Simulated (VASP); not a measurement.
# CdF2 in VASP: single point with PBE

Aim: the single point of CdF2 with PBE.

Program: VASP 6.6.1. These are calculated values, not measurements. Logs are shortened: lines on timing, memory, paths and dates and some standing lists are left out, and cuts for length are marked.

### Step 1. Starting point

The cell holds a slab with vacuum, 3 atoms: a = 3.862 Å, b = 3.862 Å, c = 16.870 Å, α = 90.00°, β = 90.00°, γ = 90.00°.

### Step 2. Single point, PBE

INCAR

```
SYSTEM = CdF2
ALGO = Normal
EDIFF = 1E-6
ENCUT = 520
GGA = PE
ISIF = 2
ISMEAR = 0
LASPH = .TRUE.
LCHARG = .TRUE.
LELF = .TRUE.
LREAL = .FALSE.
LVHAR = .TRUE.
LWAVE = .FALSE.
NBANDS = 20
NELM = 60
PREC = Accurate
SIGMA = 0.01
```

KPOINTS

```
k-points
0
G
  6 6 1
  0 0 0
```

POSCAR

```
CdF2
1.0
    3.8618883452      0.0000000000      0.0000000000
    0.0000000000      3.8618883452      0.0000000000
    0.0000000000      0.0000000000     16.8700000000
Cd F
1 2
Direct
    0.0000000000      0.0000000000      0.5000000000
    0.5000000000      0.0000000000      0.4444921330
    0.0000000000      0.5000000000      0.5555078670
```

Potentials or basis: VASP PAW PBE potentials, release 64 (Cd, F).

Started as:

```console
> cat potpaw_PBE.64/Cd/POTCAR potpaw_PBE.64/F/POTCAR > POTCAR
> mpirun -np 1 vasp_std > vasp.out
```

OUTCAR:

```text
SYSTEM = CdF2
   EDIFF = 1E-6
   ENCUT = 520
   GGA = PE
   ISIF = 2
   ISMEAR = 0
   LASPH = .TRUE.
   LREAL = .FALSE.
   NELM = 60
   PREC = Accurate

 ion  position               nearest neighbor table
   1  0.000  0.000  0.500-   2 2.15   3 2.15   3 2.15   2 2.15
   2  0.500  0.000  0.444-   1 2.15   1 2.15
   3  0.000  0.500  0.556-   1 2.15   1 2.15

  LATTYP: Found a simple tetragonal cell.
 ALAT       =     3.8618883452
 C/A-ratio  =     4.3683292970

  Lattice vectors:

 A1 = (   3.8618883452,   0.0000000000,   0.0000000000)
 A2 = (   0.0000000000,   3.8618883452,   0.0000000000)
 A3 = (   0.0000000000,   0.0000000000,  16.8700000000)

Analysis of symmetry for initial positions (statically):
=====================================================================
 Subroutine PRICEL returns:
 Original cell was already a primitive cell.

 Routine SETGRP: Setting up the symmetry group for a
 simple tetragonal supercell.

 Subroutine GETGRP returns: Found  8 space group operations
 (whereof  8 operations were pure point group operations)
 out of a pool of 16 trial point group operations.

The static configuration has the point symmetry D_2d.

Analysis of symmetry for dynamics (positions and initial velocities):
=====================================================================
 Subroutine PRICEL returns:
 Original cell was already a primitive cell.

 Routine SETGRP: Setting up the symmetry group for a
 simple tetragonal supercell.

 Subroutine GETGRP returns: Found  8 space group operations
 (whereof  8 operations were pure point group operations)
 out of a pool of 16 trial point group operations.

The dynamic configuration has the point symmetry D_2d.

 Subroutine INISYM returns: Found  8 space group operations
 (whereof  8 operations are pure point group operations),
 and found     1 'primitive' translations

----------------------------------------------------------------------------------------

                                     Primitive cell

  volume of cell :     251.6022

  direct lattice vectors                    reciprocal lattice vectors
     3.861888345  0.000000000  0.000000000     0.258940682  0.000000000  0.000000000
     0.000000000  3.861888345  0.000000000     0.000000000  0.258940682  0.000000000
     0.000000000  0.000000000 16.870000000     0.000000000  0.000000000  0.059276823

  length of vectors
     3.861888345  3.861888345 16.870000000     0.258940682  0.258940682  0.059276823

  position of ions in fractional coordinates (direct lattice)
     0.000000000  0.000000000  0.500000000
     0.500000000  0.000000000  0.444492133
     0.000000000  0.500000000  0.555507867

  ion indices of the primitive-cell ions
   primitive index   ion index
                 1           1
                 2           2
                 3           3

----------------------------------------------------------------------------------------

 KPOINTS: k-points

Automatic generation of k-mesh.
 Grid dimensions read from file:
 generate k-points for:    6    6    1

 Generating k-lattice:

  Cartesian coordinates                     Fractional coordinates (reciprocal lattice)
     0.043156780  0.000000000  0.000000000     0.166666667  0.000000000  0.000000000
     0.000000000  0.043156780  0.000000000     0.000000000  0.166666667  0.000000000
     0.000000000  0.000000000  0.059276823     0.000000000  0.000000000  1.000000000

  Length of vectors
     0.043156780  0.043156780  0.059276823

  Shift w.r.t. Gamma in fractional coordinates (k-lattice)
     0.000000000  0.000000000  0.000000000

 Subroutine IBZKPT returns following result:
 ===========================================

 Found     10 irreducible k-points:

 Following reciprocal coordinates:
            Coordinates               Weight
  0.000000  0.000000  0.000000      1.000000
  0.166667  0.000000  0.000000      4.000000
  0.333333  0.000000  0.000000      4.000000
  0.500000  0.000000  0.000000      2.000000
  0.166667  0.166667  0.000000      4.000000
  0.333333  0.166667  0.000000      8.000000
  0.500000  0.166667  0.000000      4.000000
  0.333333  0.333333  0.000000      4.000000
  0.500000  0.333333  0.000000      4.000000
  0.500000  0.500000  0.000000      1.000000
   k-points           NKPTS =     10   k-points in BZ     NKDIM =     10   number of bands    NBANDS=     20
   number of dos      NEDOS =    301   number of ions     NIONS =      3
   total plane-waves  NPLWV = 113400
   dimension x,y,z NGX =    30 NGY =   30 NGZ =  126
   dimension x,y,z NGXF=    60 NGYF=   60 NGZF=  252
   ions per type =               1   2
   NGX,Y,Z   is equivalent  to a cutoff of  12.91, 12.91, 12.42 a.u.
   NGXF,Y,Z  is equivalent  to a cutoff of  25.83, 25.83, 24.83 a.u.
 SYSTEM =  CdF2
   PREC   = accura    normal or accurate (medium, high low for compatibility)
   ISTART =      0    job   : 0-new  1-cont  2-samecut
   ICHARG =      2    charge: 1-file 2-atom 10-const
   ISPIN  =      1    spin polarized calculation?
   LNONCOLLINEAR =      F non collinear calculations
   LSORBIT =      F    spin-orbit coupling
   LASPH  =      T    aspherical Exc in radial PAW
   ENCUT  =  520.0 eV  38.22 Ry    6.18 a.u.   7.18  7.18 31.37*2*pi/ulx,y,z
   NELM   =     60;   NELMIN=  2; NELMDL= -5     # of ELM steps
   EDIFF  = 0.1E-05   stopping-criterion for ELM
   LREAL  =      F    real-space projection
   EDIFFG = 0.1E-04   stopping-criterion for IOM
   NSW    =      0    number of steps for IOM
   IBRION =     -1    ionic relax: 0-MD 1-quasi-New 2-CG
   NFREE  =      0    steps in history (QN), initial steepest desc. (CG)
   ISIF   =      2    stress and relaxation
   ISYM   =      2    0-nonsym 1-usesym 2-fastsym
   POTIM  = 0.5000    time-step for ionic-motion
   TEBEG  =    0.0;   TEEND  =   0.0 temperature during run
   PSTRESS=    0.0 pullay stress
   NELECT =      26.0000    total number of electrons
   NUPDOWN=      -1.0000    fix difference up-down
   EMIN   =  10.00;   EMAX   =-10.00  energy-range for DOS
   EFERMI =   0.00;   METHOD = LEGACY
   ISMEAR =     0;   SIGMA  =   0.01  broadening in eV -4-tet -1-fermi 0-gaus
   EFERMI_NEDOS =   21; number of points for ismear=-14 and -15
   IALGO  =     38    algorithm
   IMIX   =      4    mixing-type and parameters
     AMIX     =   0.40;   BMIX     =  1.00
     AMIX_MAG =   1.60;   BMIX_MAG =  1.00
  volume/ion in A,a.u.               =      83.87       565.97
  Fermi-wavevector in a.u.,A,eV,Ry     =   0.768236  1.451755  8.029968  0.590186
  Thomas-Fermi vector in A             =   1.868965
   LORBIT       =      0    0 simple, 1 ext, 2 COOP (PROOUT), +10 PAW based schemes
   GGA     = PE    functional components
   LHFCALC =     F    Hartree Fock is set to
   AEXX    =    0.0000 exact exchange contribution
   IVDW    =     0    specifies the selected vdW correction
   LEPSILON=     F    determine dielectric tensor
   LRPA    =     F    only Hartree local field effects (RPA)
 non-spin polarized calculation
 Gauss-broadening in eV      SIGMA  =   0.01
  energy-cutoff  :      520.00
  volume of cell :      251.60
 maximum number of plane-waves:      6828
 NGX is ok and might be reduce to    30
   NGX = 15   NGY = 15   NGZ = 63

 number of electron      26.0000000 magnetization

 Free energy of the ion-electron system (eV)
  ---------------------------------------------------
  ext. energy  EPLUGINS =         0.00000000
  ---------------------------------------------------
  free energy    TOTEN  =       -10.21207496 eV

  energy without entropy =      -10.21207496  energy(sigma->0) =      -10.21207496

 E-fermi :  -7.2339     XC(G=0):  -2.3640

 val. band max:       -7.3287290837   @ k =   0.1667   0.1667   0.0000
 cond. band min:      -3.5346496084   @ k =   0.0000   0.0000   0.0000
 fundamental gap:      3.7940794753
 Fermi energy:        -7.2338833090

 k-point     1 :       0.0000    0.0000    0.0000
  band No.  band energies     occupation
      1     -27.1279      2.00000
      2     -27.0126      2.00000
      3     -12.7004      2.00000
      4     -12.7004      2.00000
      5     -12.3225      2.00000
      6     -12.1739      2.00000
[... 12 lines left out ...]
     19       3.8699      0.00000
     20       4.6087      0.00000

 k-point     2 :       0.1667    0.0000    0.0000
  band No.  band energies     occupation
      1     -27.1122      2.00000
      2     -27.0118      2.00000
      3     -12.7100      2.00000
      4     -12.6949      2.00000
      5     -12.2940      2.00000
      6     -12.0444      2.00000
[... 12 lines left out ...]
     19       4.0464      0.00000
     20       4.2051      0.00000

 k-point     3 :       0.3333    0.0000    0.0000
  band No.  band energies     occupation
      1     -27.0788      2.00000
      2     -27.0123      2.00000
      3     -12.6835      2.00000
      4     -12.6064      2.00000
      5     -12.2476      2.00000
      6     -12.0241      2.00000
[... 12 lines left out ...]
     19       3.2464      0.00000
     20       4.3077      0.00000

 k-point     4 :       0.5000    0.0000    0.0000
  band No.  band energies     occupation
      1     -27.0593      2.00000
      2     -27.0153      2.00000
      3     -12.6775      2.00000
      4     -12.4925      2.00000
      5     -12.1696      2.00000
      6     -12.0710      2.00000
[... 107 lines left out ...]
 k-point     9 :       0.5000    0.3333    0.0000
  band No.  band energies     occupation
      1     -27.0181      2.00000
      2     -27.0071      2.00000
      3     -12.7521      2.00000
      4     -12.2712      2.00000
      5     -12.1122      2.00000
      6     -11.9951      2.00000
[... 12 lines left out ...]
     19       4.5717      0.00000
     20       4.6590      0.00000

 k-point    10 :       0.5000    0.5000    0.0000
  band No.  band energies     occupation
      1     -27.0045      2.00000
      2     -27.0045      2.00000
      3     -12.7172      2.00000
      4     -12.3269      2.00000
      5     -12.0274      2.00000
      6     -11.8888      2.00000
[... 12 lines left out ...]
     19       5.3499      0.00000
     20       5.6329      0.00000

------------------------ aborting loop because EDIFF is reached ----------------------------------------

  FORCE on cell =-STRESS in cart. coord.  units (eV):
  Direction    XX          YY          ZZ          XY          YZ          ZX
  --------------------------------------------------------------------------------------
  -------------------------------------------------------------------------------------
  Total        0.3097279      0.3097279      0.0803905      0.0000000      0.0000000      0.0000000
  in kB        1.9723156      1.9723156      0.5119185      0.0000000      0.0000000      0.0000000
  external PRESSURE =       1.4855166 kB  Pullay stress =       0.0000000 kB

 VOLUME and BASIS-vectors are now :
 -----------------------------------------------------------------------------
  energy-cutoff  :      520.00
  volume of cell :      251.60
      direct lattice vectors                 reciprocal lattice vectors
     3.861888345  0.000000000  0.000000000     0.258940682  0.000000000  0.000000000
     0.000000000  3.861888345  0.000000000     0.000000000  0.258940682  0.000000000
     0.000000000  0.000000000 16.870000000     0.000000000  0.000000000  0.059276823

 POSITION                                       TOTAL-FORCE (eV/Angst)
 -----------------------------------------------------------------------------------
      0.00000      0.00000      8.43500        -0.000000      0.000000      0.000000
      1.93094      0.00000      7.49858        -0.000000      0.000000     -0.088728
      0.00000      1.93094      9.37142         0.000000      0.000000      0.088728
 -----------------------------------------------------------------------------------
    total drift:                                0.000000      0.000000      0.000000

  FREE ENERGIE OF THE ION-ELECTRON SYSTEM (eV)
  ---------------------------------------------------
  free  energy   TOTEN  =       -10.2120749610 eV

  energy  without entropy=      -10.2120749610  energy(sigma->0) =      -10.21207496
```

It took 84 s on 1 thread of AMD EPYC 7R43 (Zen 3), shared host; peak memory 0.29 GiB.

Results:

| Item | Value |
| --- | --- |
| Free energy | -10.2121 eV |
| Largest force | 0.089 eV/Å |
| Band gap on the k mesh | 3.79 eV, indirect (least direct gap 3.93 eV) |

Forces on the atoms (eV/Å):
```
Cd   0.000  0.000  0.000
F    0.000  0.000 -0.089
F    0.000  0.000  0.089
```
